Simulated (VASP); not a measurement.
GdN (rock salt): the bulk modulus from VASP (plane waves, PAW) at several levels of theory. Static lattice, third-order Birch-Murnaghan fit over five volumes. The 4f electrons are frozen in the core of the lanthanide potential, so 4f levels, which can set the real gap, and their magnetism are missing. The measured value holds thermal and zero-point effects that the static calculation lacks.

| level | bulk modulus (GPa) | error against measurement |
|---|---|---|
| PBE | 155 | -19.1 % |
| PBEsol | 169 | -12.2 % |
| RPBE | 146 | -24.2 % |
| AM05 | 166 | -13.6 % |
| PBE-D3(BJ) | 164 | -14.4 % |
| PBE-D4 | 163 | -15.1 % |
| optB88-vdW | 162 | -15.8 % |
| rev-vdW-DF2 | 163 | -14.9 % |
| revTPSS | 161 | -16.2 % |
| SCAN | 172 | -10.4 % |
| r2SCAN | 167 | -12.9 % |
| r2SCAN+rVV10 | 171 | -11.1 % |

Measured: 192 GPa (as given by K Doll, Journal of Physics Condensed Matter (2008), arXiv:0801.3152).

The cell of the PBE run:

```cif
data_GdN
_chemical_formula_sum 'Gd1 N1'
_space_group_name_H-M_alt 'P 1'
_space_group_IT_number 1
_cell_length_a 3.52225
_cell_length_b 3.52225
_cell_length_c 3.52225
_cell_angle_alpha 60.000
_cell_angle_beta 60.000
_cell_angle_gamma 60.000
loop_
_space_group_symop_operation_xyz
  'x, y, z'
loop_
_atom_site_label
_atom_site_type_symbol
_atom_site_fract_x
_atom_site_fract_y
_atom_site_fract_z
_atom_site_occupancy
Gd1 Gd 0.00000 0.00000 0.00000 1
N1 N 0.50000 0.50000 0.50000 1
```

Only levels that ran to the end are used. Left out are those held back, those with too coarse a band path, GW runs whose mesh misses a band edge, hybrids' fits of cells that aren't cubic and levels without matching references; a question may draw on a part of the rest.

The compound is GdN in the rock salt structure.
